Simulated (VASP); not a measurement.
# EuH3Pd (Pm-3m) in VASP: single point with LDA

Aim: the single point of EuH3Pd with LDA.

Everything below comes from runs of VASP 6.6.1. Logs are shortened: lines on timing, memory, paths and dates and some standing lists are left out, and cuts for length are marked.

## 1. The cell of the first run

It takes space group Pm-3m (No. 221, cubic). Conventional cell: a = 3.800 Å, b = 3.800 Å, c = 3.800 Å, α = 90.00°, β = 90.00°, γ = 90.00°. Within 3.5 Å of Eu (site symmetry m-3m) lie 12 H at 2.69 Å and 8 Pd at 3.29 Å. H (site symmetry 4/mmm) has 2 Pd at 1.90 Å within 2.5 Å. Within 2.5 Å of Pd (site symmetry m-3m) lie 6 H at 1.90 Å.

## 2. Single point, LDA, collinear spin, ferromagnetic start

Input file INCAR:

```
ALGO = Normal ; EDIFF = 1E-6
ENCUT = 600 ; GGA = CA
GGA_COMPAT = F ; ISIF = 2
ISMEAR = -1 ; ISPIN = 2
LASPH = T ; LCHARG = T
LELF = T ; LMAXMIX = 6
LORBIT = 11 ; LREAL = F
LVHAR = T ; LWAVE = F
MAGMOM = 7 0 0 0 0 ; NBANDS = 27
NELM = 200 ; PREC = Accurate
SIGMA = 0.1
```

Input file KPOINTS:

```
k-points
0
Gamma
  6 6 6
```

Input file POSCAR:

```
EuH3Pd
1.0
    3.8001000000      0.0000000000      0.0000000000
    0.0000000000      3.8001000000      0.0000000000
    0.0000000000      0.0000000000      3.8001000000
Eu H Pd
1 3 1
Direct
    0.5000000000      0.5000000000      0.5000000000
    0.5000000000      0.0000000000      0.0000000000
    0.0000000000      0.5000000000      0.0000000000
    0.0000000000      0.0000000000      0.5000000000
    0.0000000000      0.0000000000      0.0000000000
```

Potentials or basis: VASP PAW PBE potentials, release 64 (Eu, H, Pd).

On the command line:

```console
$ cat potpaw_PBE.64/Eu/POTCAR potpaw_PBE.64/H/POTCAR potpaw_PBE.64/Pd/POTCAR > POTCAR
$ mpirun -np 1 vasp_std > vasp.out
```

OUTCAR:

```text
EDIFF = 1E-6
   ENCUT = 600
   GGA = CA
   ISIF = 2
   ISMEAR = -1
   ISPIN = 2
   LASPH = T
   LORBIT = 11
   LREAL = F
   NELM = 200
   PREC = Accurate

 ion  position               nearest neighbor table
   1  0.500  0.500  0.500-   5 3.29   5 3.29   5 3.29   5 3.29   5 3.29   5 3.29   5 3.29   5 3.29

   2  0.500  0.000  0.000-   5 1.90   5 1.90
   3  0.000  0.500  0.000-   5 1.90   5 1.90
   4  0.000  0.000  0.500-   5 1.90   5 1.90
   5  0.000  0.000  0.000-   2 1.90   3 1.90   4 1.90   4 1.90   3 1.90   2 1.90   1 3.29   1 3.29
                             1 3.29   1 3.29   1 3.29   1 3.29   1 3.29   1 3.29

  LATTYP: Found a simple cubic cell.
 ALAT       =     3.8001000000

  Lattice vectors:

 A1 = (   3.8001000000,   0.0000000000,   0.0000000000)
 A2 = (   0.0000000000,   3.8001000000,   0.0000000000)
 A3 = (   0.0000000000,   0.0000000000,   3.8001000000)

Analysis of symmetry for initial positions (statically):
=====================================================================
 Subroutine PRICEL returns:
 Original cell was already a primitive cell.

 Routine SETGRP: Setting up the symmetry group for a
 simple cubic supercell.

 Subroutine GETGRP returns: Found 48 space group operations
 (whereof 48 operations were pure point group operations)
 out of a pool of 48 trial point group operations.

The static configuration has the point symmetry O_h .

Analysis of symmetry for dynamics (positions and initial velocities):
=====================================================================
 Subroutine PRICEL returns:
 Original cell was already a primitive cell.

 Routine SETGRP: Setting up the symmetry group for a
 simple cubic supercell.

 Subroutine GETGRP returns: Found 48 space group operations
 (whereof 48 operations were pure point group operations)
 out of a pool of 48 trial point group operations.

The dynamic configuration has the point symmetry O_h .

Analysis of structural, dynamic, and magnetic symmetry:
=====================================================================
 Subroutine PRICEL returns:
 Original cell was already a primitive cell.

 Routine SETGRP: Setting up the symmetry group for a
 simple cubic supercell.

 Subroutine GETGRP returns: Found 48 space group operations
 (whereof 48 operations were pure point group operations)
 out of a pool of 48 trial point group operations.

[... 130 lines left out ...]
   LEPSILON=     F    determine dielectric tensor
   LRPA    =     F    only Hartree local field effects (RPA)
 spin polarized calculation
  energy-cutoff  :      600.00
  volume of cell :       54.88
 maximum number of plane-waves:      1856
   NGX = 15   NGY = 15   NGZ = 15

 number of electron      30.0000004 magnetization       7.0499842

 Free energy of the ion-electron system (eV)
  ---------------------------------------------------
  ext. energy  EPLUGINS =         0.00000000
  ---------------------------------------------------
  free energy    TOTEN  =       -30.98915560 eV

  energy without entropy =      -30.88702923  energy(sigma->0) =      -30.93809242

 E-fermi :   5.2451     XC(G=0): -11.3482

 val. band max:        5.2157117443   @ k =   0.5000   0.1667   0.1667
 cond. band min:       5.2647479040   @ k =   0.5000   0.0000   0.0000
 fundamental gap:      0.0490361597
 Fermi energy:         5.2451296451

 spin component 1

 k-point     1 :       0.0000    0.0000    0.0000
  band No.  band energies     occupation
      1     -36.0714      1.00000
      2     -14.8818      1.00000
      3     -14.8818      1.00000
      4     -14.8818      1.00000
      5      -4.0625      1.00000
      6      -1.8098      1.00000
[... 589 lines left out ...]
     26      11.3653      0.00000
     27      11.3653      0.00000
 Fermi energy:         5.2451296451

 spin component 2

 k-point     1 :       0.0000    0.0000    0.0000
  band No.  band energies     occupation
      1     -33.2878      1.00000
      2     -12.7847      1.00000
      3     -12.7847      1.00000
      4     -12.7847      1.00000
      5      -3.8780      1.00000
      6      -1.7287      1.00000
[... 589 lines left out ...]
     26      12.2454      0.00000
     27      12.2898      0.00000

------------------------ aborting loop because EDIFF is reached ----------------------------------------

  FORCE on cell =-STRESS in cart. coord.  units (eV):
  Direction    XX          YY          ZZ          XY          YZ          ZX
  --------------------------------------------------------------------------------------
  -------------------------------------------------------------------------------------
  Total       -2.2990803     -2.2990803     -2.2990803     -0.0000000      0.0000000     -0.0000000
  in kB      -67.1242801    -67.1242801    -67.1242801     -0.0000000      0.0000000     -0.0000000
  external PRESSURE =     -67.1242801 kB  Pullay stress =       0.0000000 kB

 VOLUME and BASIS-vectors are now :
 -----------------------------------------------------------------------------
  energy-cutoff  :      600.00
  volume of cell :       54.88
      direct lattice vectors                 reciprocal lattice vectors
     3.800100000  0.000000000  0.000000000     0.263150970  0.000000000  0.000000000
     0.000000000  3.800100000  0.000000000     0.000000000  0.263150970  0.000000000
     0.000000000  0.000000000  3.800100000     0.000000000  0.000000000  0.263150970

 POSITION                                       TOTAL-FORCE (eV/Angst)
 -----------------------------------------------------------------------------------
      1.90005      1.90005      1.90005         0.000000      0.000000      0.000000
      1.90005      0.00000      0.00000         0.000000      0.000000      0.000000
      0.00000      1.90005      0.00000         0.000000      0.000000      0.000000
      0.00000      0.00000      1.90005         0.000000      0.000000      0.000000
      0.00000      0.00000      0.00000         0.000000      0.000000      0.000000
 -----------------------------------------------------------------------------------
    total drift:                                0.000000      0.000000      0.000000

  FREE ENERGIE OF THE ION-ELECTRON SYSTEM (eV)
  ---------------------------------------------------
  free  energy   TOTEN  =       -30.9891555992 eV

  energy  without entropy=      -30.8870292315  energy(sigma->0) =      -30.93809242

 total charge

# of ion       s       p       d       f       tot
--------------------------------------------------
    1        2.022   5.696   0.351   6.626  14.694
    2        0.476   0.018   0.000   0.000   0.494
    3        0.476   0.018   0.000   0.000   0.494
    4        0.476   0.018   0.000   0.000   0.494
    5        0.482   0.579   8.595   0.000   9.656
--------------------------------------------------
tot          3.931   6.329   8.945   6.626  25.832

 magnetization (x)

# of ion       s       p       d       f       tot
--------------------------------------------------
    1       -0.008  -0.082   0.092   6.595   6.597
    2       -0.005   0.001   0.000   0.000  -0.004
    3       -0.005   0.001   0.000   0.000  -0.004
    4       -0.005   0.001   0.000   0.000  -0.004
    5        0.002   0.022   0.047   0.000   0.071
--------------------------------------------------
tot         -0.020  -0.057   0.139   6.595   6.656
```

OSZICAR:

```text
N       E                     dE             d eps       ncg     rms          rms(c)
DAV:   1     0.179488903442E+03    0.17949E+03   -0.12163E+04  3041   0.495E+03
DAV:   2    -0.261682072960E-01   -0.17952E+03   -0.15065E+03  2951   0.424E+02
[... 11 lines left out ...]
DAV:  14    -0.309896040296E+02   -0.41970E-05   -0.16372E-04  4120   0.982E-02    0.750E-01
DAV:  15    -0.309893051567E+02    0.29887E-03   -0.12148E-03  2683   0.913E-01    0.664E-01
DAV:  16    -0.309892801173E+02    0.25039E-04   -0.93023E-05  3696   0.104E-01    0.337E-01
DAV:  17    -0.309891581287E+02    0.12199E-03   -0.18176E-04  2610   0.349E-01    0.588E-02
DAV:  18    -0.309891573288E+02    0.79982E-06   -0.12032E-05  3911   0.304E-02    0.632E-02
DAV:  19    -0.309891555395E+02    0.17894E-05   -0.22140E-06  2187   0.363E-02    0.100E-02
DAV:  20    -0.309891555992E+02   -0.59722E-07   -0.16488E-07  1517   0.948E-03
   1 F= -.30989156E+02 E0= -.30938092E+02  d E =-.102126E+00  mag=     7.0500
```

Run time: 81 s. Hardware: 1 thread of AMD EPYC 7R13 (Zen 3), shared host; peak memory 0.19 GiB.

What came out:

* Free energy: -30.9892 eV
* Pressure: -6.7 GPa
* Net moment: 7.05 μB per cell
* Site moments: Eu +6.60; H -0.00; Pd +0.07 μB
* Valence electrons inside the program's atomic spheres: Eu 14.69; H 0.49; Pd 9.66

Caveat: the cell stands under tension; the PAW data sets were made with another functional, which shifts forces and pressure a little; spin-orbit coupling is left out, which moves the levels of the heavy elements; semilocal functionals describe open f shells poorly, which spoils levels, moments and volumes.
